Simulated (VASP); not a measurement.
# GaN (P6_3mc) in VASP: a series of runs

GaN is run at these levels: PBE; tasks: single point.

All numbers are computed with VASP 6.6.1; they aren't measurements. Logs are shortened: lines on timing, memory, paths and dates and some standing lists are left out, and cuts for length are marked.

**What was measured.**

“Studying electronic properties in GaN without electrical contacts using γ-γ vs e−-γ Perturbed Angular Correlations”, 2019, pmc:6823545 quotes, for a bulk crystal of GaN: band gap 3.503 ± 0.005 eV (direct).

How close the calculation comes is told below.

### 1 The cell of the first run

Symmetry: P6_3mc, No. 186, hexagonal system. The conventional cell has a = 3.218 Å, b = 3.218 Å, c = 5.243 Å, α = 90.00°, β = 90.00°, γ = 120.00°. Ga (site symmetry 3m) has 4 N at 1.97 to 1.98 Å within 2.6 Å. N (site symmetry 3m) has 4 Ga at 1.97 to 1.98 Å within 2.6 Å.

### 2 Single point, PBE

Input file INCAR:

```
PREC = Accurate
ENCUT = 600
EDIFF = 1E-6
ISMEAR = -4
SIGMA = 0.1
LREAL = False
LASPH = True
NELM = 120
ALGO = Normal
ISIF = 2
LWAVE = False
LCHARG = False
GGA = PE
NBANDS = 26
GGA_COMPAT = False
```

Input file KPOINTS:

```
Automatic mesh
0
Gamma
  12 12 8
```

Input file POSCAR:

```
GaN
1.0
    3.2183754013      0.0000000001      0.0000000000
   -1.6091877007      2.7871948564      0.0000000000
    0.0000000000      0.0000000000      5.2431616843
Ga N
2 2
Direct
    0.3333333333      0.6666666667     -0.0008648221
    0.6666666667      0.3333333333      0.4991351779
    0.3333333333      0.6666666667      0.3758648221
    0.6666666667      0.3333333333      0.8758648221
```

Potentials or basis: VASP PAW PBE potentials, release 64 (Ga_d, N).

On the command line:

```console
$ cat potpaw_PBE.64/Ga_d/POTCAR potpaw_PBE.64/N/POTCAR > POTCAR
$ mpirun -np 1 vasp_std > vasp.out
```

OUTCAR:

```text
PREC = Accurate
   ENCUT = 600
   EDIFF = 1E-6
   ISMEAR = -4
   LREAL = False
   LASPH = True
   NELM = 120
   ISIF = 2
   GGA = PE

 ion  position               nearest neighbor table
   1  0.333  0.667  0.999-   4 1.97   4 1.97   4 1.97   3 1.98
   2  0.667  0.333  0.499-   3 1.97   3 1.97   3 1.97   4 1.98
   3  0.333  0.667  0.376-   2 1.97   2 1.97   2 1.97   1 1.98
   4  0.667  0.333  0.876-   1 1.97   1 1.97   1 1.97   2 1.98

  LATTYP: Found a hexagonal cell.
 ALAT       =     3.2183754013
 C/A-ratio  =     1.6291330347

  Lattice vectors:

 A1 = (   3.2183754013,   0.0000000001,   0.0000000000)
 A2 = (  -1.6091877007,   2.7871948564,   0.0000000000)
 A3 = (   0.0000000000,   0.0000000000,   5.2431616843)

Analysis of symmetry for initial positions (statically):
=====================================================================
 Subroutine PRICEL returns:
 Original cell was already a primitive cell.

 Routine SETGRP: Setting up the symmetry group for a
 hexagonal supercell.

 Subroutine GETGRP returns: Found 12 space group operations
 (whereof  6 operations were pure point group operations)
 out of a pool of 24 trial point group operations.

The static configuration has the point symmetry C_3v.
 The point group associated with its full space group is C_6v.

Analysis of symmetry for dynamics (positions and initial velocities):
=====================================================================
 Subroutine PRICEL returns:
 Original cell was already a primitive cell.

 Routine SETGRP: Setting up the symmetry group for a
 hexagonal supercell.

 Subroutine GETGRP returns: Found 12 space group operations
 (whereof  6 operations were pure point group operations)
 out of a pool of 24 trial point group operations.

The dynamic configuration has the point symmetry C_3v.
 The point group associated with its full space group is C_6v.

 Subroutine INISYM returns: Found 12 space group operations
 (whereof  6 operations are pure point group operations),
 and found     1 'primitive' translations

----------------------------------------------------------------------------------------

                                     Primitive cell

  volume of cell :      47.0324

  direct lattice vectors                    reciprocal lattice vectors
[... 90 lines left out ...]
   LASPH  =      T    aspherical Exc in radial PAW
   ENCUT  =  600.0 eV  44.10 Ry    6.64 a.u.   6.43  6.43 10.47*2*pi/ulx,y,z
   NELM   =    120;   NELMIN=  2; NELMDL= -5     # of ELM steps
   EDIFF  = 0.1E-05   stopping-criterion for ELM
   LREAL  =      F    real-space projection
   EDIFFG = 0.1E-04   stopping-criterion for IOM
   NSW    =      0    number of steps for IOM
   IBRION =     -1    ionic relax: 0-MD 1-quasi-New 2-CG
   NFREE  =      0    steps in history (QN), initial steepest desc. (CG)
   ISIF   =      2    stress and relaxation
   ISYM   =      2    0-nonsym 1-usesym 2-fastsym
   POTIM  = 0.5000    time-step for ionic-motion
   TEBEG  =    0.0;   TEEND  =   0.0 temperature during run
   PSTRESS=    0.0 pullay stress
   NELECT =      36.0000    total number of electrons
   NUPDOWN=      -1.0000    fix difference up-down
   EMIN   =  10.00;   EMAX   =-10.00  energy-range for DOS
   EFERMI =   0.00;   METHOD = LEGACY
   ISMEAR =    -4;   SIGMA  =   0.10  broadening in eV -4-tet -1-fermi 0-gaus
   EFERMI_NEDOS =   21; number of points for ismear=-14 and -15
   IALGO  =     38    algorithm
   IMIX   =      4    mixing-type and parameters
     AMIX     =   0.40;   BMIX     =  1.00
     AMIX_MAG =   1.60;   BMIX_MAG =  1.00
  volume/ion in A,a.u.               =      11.76        79.35
  Fermi-wavevector in a.u.,A,eV,Ry     =   1.497534  2.829928 30.512518  2.242607
  Thomas-Fermi vector in A             =   2.609409
   LORBIT       =      0    0 simple, 1 ext, 2 COOP (PROOUT), +10 PAW based schemes
   GGA     = PE    functional components
   LHFCALC =     F    Hartree Fock is set to
   AEXX    =    0.0000 exact exchange contribution
   IVDW    =     0    specifies the selected vdW correction
   LEPSILON=     F    determine dielectric tensor
   LRPA    =     F    only Hartree local field effects (RPA)
 non-spin polarized calculation
 Fermi weights with tetrahedron method witout Bloechl corrections
  energy-cutoff  :      600.00
  volume of cell :       47.03
 maximum number of plane-waves:      1589
 NGX is ok and might be reduce to    28
   NGX = 13   NGY = 13   NGZ = 21

 number of electron      36.0000002 magnetization

 Free energy of the ion-electron system (eV)
  ---------------------------------------------------
  ext. energy  EPLUGINS =         0.00000000
  ---------------------------------------------------
  free energy    TOTEN  =       -24.33086740 eV

  energy without entropy =      -24.33086740  energy(sigma->0) =      -24.33086740

 E-fermi :   5.0685     XC(G=0): -11.5151

 val. band max:        5.0084324821   @ k =   0.0000   0.0000   0.0000
 cond. band min:       6.7245077357   @ k =   0.0000   0.0000   0.0000
 fundamental gap:      1.7160752536
 Fermi energy:         5.0685244419

 k-point     1 :       0.0000    0.0000    0.0000
  band No.  band energies     occupation
      1     -10.7274      2.00000
      2      -9.9041      2.00000
      3      -8.4122      2.00000
      4      -8.3978      2.00000
      5      -8.3978      2.00000
      6      -8.3420      2.00000
[... 685 lines left out ...]
     25      16.3064      0.00000
     26      17.9533      0.00000

 [... further k-points ...]

------------------------ aborting loop because EDIFF is reached ----------------------------------------

  FORCE on cell =-STRESS in cart. coord.  units (eV):
  Direction    XX          YY          ZZ          XY          YZ          ZX
  --------------------------------------------------------------------------------------
  -------------------------------------------------------------------------------------
  Total       -0.0009156     -0.0009156      0.0088438     -0.0000000      0.0000000      0.0000000
  in kB       -0.0311887     -0.0311887      0.3012679     -0.0000000      0.0000000      0.0000000
  external PRESSURE =       0.0796301 kB  Pullay stress =       0.0000000 kB

 VOLUME and BASIS-vectors are now :
 -----------------------------------------------------------------------------
  energy-cutoff  :      600.00
  volume of cell :       47.03
      direct lattice vectors                 reciprocal lattice vectors
     3.218375401  0.000000000  0.000000000     0.310715773  0.179391835  0.000000000
    -1.609187701  2.787194856  0.000000000    -0.000000000  0.358783670  0.000000000
     0.000000000  0.000000000  5.243161684     0.000000000  0.000000000  0.190724616

 POSITION                                       TOTAL-FORCE (eV/Angst)
 -----------------------------------------------------------------------------------
     -0.00000      1.85813      5.23863         0.000000     -0.000000      0.000095
      1.60919      0.92906      2.61705        -0.000000      0.000000      0.000095
     -0.00000      1.85813      1.97072         0.000000     -0.000000     -0.000095
      1.60919      0.92906      4.59230        -0.000000      0.000000     -0.000095
 -----------------------------------------------------------------------------------
    total drift:                                0.000000      0.000001      0.000251

  FREE ENERGIE OF THE ION-ELECTRON SYSTEM (eV)
  ---------------------------------------------------
  free  energy   TOTEN  =       -24.3308674019 eV

  energy  without entropy=      -24.3308674019  energy(sigma->0) =      -24.33086740
```

OSZICAR:

```text
N       E                     dE             d eps       ncg     rms          rms(c)
DAV:   1     0.299572486849E+03    0.29957E+03   -0.19070E+04  5314   0.278E+03
DAV:   2     0.120089694231E+02   -0.28756E+03   -0.27168E+03  5372   0.529E+02
DAV:   3    -0.267744077896E+02   -0.38783E+02   -0.38205E+02  5822   0.153E+02
DAV:   4    -0.282273331174E+02   -0.14529E+01   -0.14455E+01  5842   0.316E+01
DAV:   5    -0.282572504122E+02   -0.29917E-01   -0.29888E-01  6118   0.441E+00    0.108E+01
DAV:   6    -0.242542489225E+02    0.40030E+01   -0.10092E+01  8172   0.485E+01    0.303E+00
DAV:   7    -0.243491833775E+02   -0.94934E-01   -0.13796E+00  5226   0.950E+00    0.266E+00
DAV:   8    -0.243455301550E+02    0.36532E-02   -0.16021E-01  8130   0.505E+00    0.873E-01
DAV:   9    -0.243303662510E+02    0.15164E-01   -0.47451E-02  7906   0.363E+00    0.380E-01
DAV:  10    -0.243308746622E+02   -0.50841E-03   -0.56515E-03  5222   0.475E-01    0.789E-02
DAV:  11    -0.243308718705E+02    0.27916E-05   -0.28850E-04  7806   0.318E-01    0.514E-02
DAV:  12    -0.243308699828E+02    0.18877E-05   -0.37724E-05  5266   0.479E-02    0.423E-02
DAV:  13    -0.243308655548E+02    0.44279E-05   -0.19608E-05  6594   0.370E-02    0.222E-02
DAV:  14    -0.243308677103E+02   -0.21555E-05   -0.88454E-06  6616   0.364E-02    0.203E-02
DAV:  15    -0.243308674019E+02    0.30839E-06   -0.23894E-06  4320   0.146E-02
   1 F= -.24330867E+02 E0= -.24330867E+02  d E =0.000000E+00
```

It took 2.2 min on 1 thread of Intel Xeon 8481C, shared host; peak memory 0.26 GiB.

Results:

- Free energy: -24.3309 eV
- Pressure: 0.0 GPa
- Band gap on the k mesh: 1.72 eV

### 3 Single point, PBE

Input file INCAR:

```
SYSTEM = GaN
PREC     = Accurate       ! precision mode
ENCUT    = 600            ! plane-wave cutoff, eV
EDIFF    = 1E-6           ! SCF threshold, eV
ISMEAR   = 1              ! smearing method
SIGMA    = 0.025          ! smearing width, eV
LREAL    = .False.        ! projectors in reciprocal space
LASPH    = .True.         ! aspherical terms in the spheres
NELM     = 120            ! most SCF steps
ALGO     = Normal         ! electronic algorithm
ISIF     = 2              ! what is computed and relaxed
LWAVE    = .False.        ! write WAVECAR
LCHARG   = .True.         ! write CHGCAR
GGA      = PE             ! functional
LELF     = .True.         ! ELF
LVHAR    = .True.       
NBANDS   = 26             ! bands
GGA_COMPAT= .False.
```

Input file KPOINTS:

```
regular mesh
0
Gamma
  15 15 10
  0 0 0
```

POSCAR is that of step 2.

Potentials or basis: VASP PAW PBE potentials, release 64 (Ga_d, N).

On the command line:

```console
$ cat potpaw_PBE.64/Ga_d/POTCAR potpaw_PBE.64/N/POTCAR > POTCAR
$ mpirun -np 1 vasp_std > vasp.out
```

OUTCAR:

```text
SYSTEM = GaN
   PREC = Accurate
   ENCUT = 600
   EDIFF = 1E-6
   ISMEAR = 1
   LREAL = .False.
   LASPH = .True.
   NELM = 120
   ISIF = 2
   GGA = PE

 ion  position               nearest neighbor table
   1  0.333  0.667  0.999-   4 1.97   4 1.97   4 1.97   3 1.98
   2  0.667  0.333  0.499-   3 1.97   3 1.97   3 1.97   4 1.98
   3  0.333  0.667  0.376-   2 1.97   2 1.97   2 1.97   1 1.98
   4  0.667  0.333  0.876-   1 1.97   1 1.97   1 1.97   2 1.98

  LATTYP: Found a hexagonal cell.
 ALAT       =     3.2183754013
 C/A-ratio  =     1.6291330347

  Lattice vectors:

 A1 = (   3.2183754013,   0.0000000001,   0.0000000000)
 A2 = (  -1.6091877007,   2.7871948564,   0.0000000000)
 A3 = (   0.0000000000,   0.0000000000,   5.2431616843)

Analysis of symmetry for initial positions (statically):
=====================================================================
 Subroutine PRICEL returns:
 Original cell was already a primitive cell.

 Routine SETGRP: Setting up the symmetry group for a
 hexagonal supercell.

 Subroutine GETGRP returns: Found 12 space group operations
 (whereof  6 operations were pure point group operations)
 out of a pool of 24 trial point group operations.

The static configuration has the point symmetry C_3v.
 The point group associated with its full space group is C_6v.

Analysis of symmetry for dynamics (positions and initial velocities):
=====================================================================
 Subroutine PRICEL returns:
 Original cell was already a primitive cell.

 Routine SETGRP: Setting up the symmetry group for a
 hexagonal supercell.

 Subroutine GETGRP returns: Found 12 space group operations
[... 121 lines left out ...]
   EMIN   =  10.00;   EMAX   =-10.00  energy-range for DOS
   EFERMI =   0.00;   METHOD = LEGACY
   ISMEAR =     1;   SIGMA  =   0.03  broadening in eV -4-tet -1-fermi 0-gaus
   EFERMI_NEDOS =   21; number of points for ismear=-14 and -15
   IALGO  =     38    algorithm
   IMIX   =      4    mixing-type and parameters
     AMIX     =   0.40;   BMIX     =  1.00
     AMIX_MAG =   1.60;   BMIX_MAG =  1.00
  volume/ion in A,a.u.               =      11.76        79.35
  Fermi-wavevector in a.u.,A,eV,Ry     =   1.497534  2.829928 30.512518  2.242607
  Thomas-Fermi vector in A             =   2.609409
   LORBIT       =      0    0 simple, 1 ext, 2 COOP (PROOUT), +10 PAW based schemes
   GGA     = PE    functional components
   LHFCALC =     F    Hartree Fock is set to
   AEXX    =    0.0000 exact exchange contribution
   IVDW    =     0    specifies the selected vdW correction
   LEPSILON=     F    determine dielectric tensor
   LRPA    =     F    only Hartree local field effects (RPA)
 non-spin polarized calculation
 Methfessel and Paxton  Order N= 1 SIGMA  =   0.03
  energy-cutoff  :      600.00
  volume of cell :       47.03
 maximum number of plane-waves:      1593
 NGX is ok and might be reduce to    28
   NGX = 13   NGY = 13   NGZ = 21

 number of electron      36.0000002 magnetization

 Free energy of the ion-electron system (eV)
  ---------------------------------------------------
  ext. energy  EPLUGINS =         0.00000000
  ---------------------------------------------------
  free energy    TOTEN  =       -24.33087366 eV

  energy without entropy =      -24.33087814  energy(sigma->0) =      -24.33087515

 E-fermi :   5.0252     XC(G=0): -11.5151

 val. band max:        5.0084838111   @ k =   0.0000   0.0000   0.0000
 cond. band min:       6.7245131744   @ k =   0.0000   0.0000   0.0000
 fundamental gap:      1.7160293633
 Fermi energy:         5.0251690743

 k-point     1 :       0.0000    0.0000    0.0000
  band No.  band energies     occupation
      1     -10.7274      2.00000
      2      -9.9041      2.00000
      3      -8.4123      2.00000
      4      -8.3979      2.00000
      5      -8.3979      2.00000
      6      -8.3421      2.00000
[... 685 lines left out ...]
     25      17.4236      0.00000
     26      17.4825      0.00000

 [... further k-points ...]

------------------------ aborting loop because EDIFF is reached ----------------------------------------

  FORCE on cell =-STRESS in cart. coord.  units (eV):
  Direction    XX          YY          ZZ          XY          YZ          ZX
  --------------------------------------------------------------------------------------
  -------------------------------------------------------------------------------------
  Total       -0.0000824     -0.0000824      0.0098625     -0.0000000      0.0000000      0.0000000
  in kB       -0.0028071     -0.0028071      0.3359688     -0.0000000      0.0000000      0.0000000
  external PRESSURE =       0.1101182 kB  Pullay stress =       0.0000000 kB

 VOLUME and BASIS-vectors are now :
 -----------------------------------------------------------------------------
  energy-cutoff  :      600.00
  volume of cell :       47.03
      direct lattice vectors                 reciprocal lattice vectors
     3.218375401  0.000000000  0.000000000     0.310715773  0.179391835  0.000000000
    -1.609187701  2.787194856  0.000000000    -0.000000000  0.358783670  0.000000000
     0.000000000  0.000000000  5.243161684     0.000000000  0.000000000  0.190724616

 POSITION                                       TOTAL-FORCE (eV/Angst)
 -----------------------------------------------------------------------------------
     -0.00000      1.85813      5.23863         0.000000     -0.000000      0.000117
      1.60919      0.92906      2.61705        -0.000000     -0.000000      0.000117
     -0.00000      1.85813      1.97072        -0.000000      0.000000     -0.000117
      1.60919      0.92906      4.59230         0.000000     -0.000000     -0.000117
 -----------------------------------------------------------------------------------
    total drift:                                0.000000      0.000001      0.000229

  FREE ENERGIE OF THE ION-ELECTRON SYSTEM (eV)
  ---------------------------------------------------
  free  energy   TOTEN  =       -24.3308736558 eV

  energy  without entropy=      -24.3308781431  energy(sigma->0) =      -24.33087515
```

OSZICAR:

```text
N       E                     dE             d eps       ncg     rms          rms(c)
DAV:   1     0.297492933983E+03    0.29749E+03   -0.19250E+04  9172   0.279E+03
DAV:   2     0.115959711941E+02   -0.28590E+03   -0.26954E+03  9128   0.527E+02
DAV:   3    -0.268666173080E+02   -0.38463E+02   -0.37875E+02 10160   0.152E+02
DAV:   4    -0.282274221568E+02   -0.13608E+01   -0.13546E+01  9856   0.309E+01
DAV:   5    -0.282572319085E+02   -0.29810E-01   -0.29760E-01 10422   0.436E+00    0.108E+01
DAV:   6    -0.242536148572E+02    0.40036E+01   -0.10090E+01 13928   0.485E+01    0.303E+00
DAV:   7    -0.243492334702E+02   -0.95619E-01   -0.13860E+00  8876   0.951E+00    0.266E+00
DAV:   8    -0.243452678563E+02    0.39656E-02   -0.15891E-01 13956   0.503E+00    0.857E-01
DAV:   9    -0.243303819214E+02    0.14886E-01   -0.46813E-02 13438   0.361E+00    0.379E-01
DAV:  10    -0.243308817432E+02   -0.49982E-03   -0.55458E-03  8906   0.471E-01    0.782E-02
DAV:  11    -0.243308779210E+02    0.38223E-05   -0.28588E-04 13228   0.317E-01    0.509E-02
DAV:  12    -0.243308757928E+02    0.21281E-05   -0.37970E-05  8950   0.485E-02    0.405E-02
DAV:  13    -0.243308720206E+02    0.37722E-05   -0.22542E-05 11600   0.405E-02    0.247E-02
DAV:  14    -0.243308739353E+02   -0.19147E-05   -0.66706E-06 11206   0.302E-02    0.186E-02
DAV:  15    -0.243308736558E+02    0.27949E-06   -0.17224E-06  5860   0.135E-02
   1 F= -.24330874E+02 E0= -.24330875E+02  d E =0.448724E-05
```

Run time: 4.2 min. Hardware: 1 thread of Intel Xeon 8481C, shared host; peak memory 0.33 GiB.

Results:

```
Free energy            : -24.3309 eV
Pressure               : 0.0 GPa
Band gap on the k mesh : 1.72 eV
```

### 4 Against experiment

Step 2. A measured gap of GaN is 3.503 eV (direct; quoted in “Studying electronic properties in GaN without electrical contacts using γ-γ vs e−-γ Perturbed Angular Correlations”, 2019, pmc:6823545); the calculated 1.72 eV misses it by -1.79 eV. So large a miss can be the level of theory's own, or it may mean another phase, state or a wrong row. Spin-orbit coupling on Ga is left out. The value is that of PBE on a finite k mesh, which can miss the band edges, without temperature or zero-point motion. Semilocal functionals fall short of measured gaps as a rule.

Step 3. Measured gap of GaN: 3.503 eV (direct; quoted in “Studying electronic properties in GaN without electrical contacts using γ-γ vs e−-γ Perturbed Angular Correlations”, 2019, pmc:6823545). This calculation gives 1.72 eV (-1.79 eV). So large a miss can be the level of theory's own, or it may mean another phase, state or a wrong row. Spin-orbit coupling on Ga is left out. The value is that of PBE on a finite k mesh, which can miss the band edges, without temperature or zero-point motion. Semilocal functionals fall short of measured gaps as a rule.
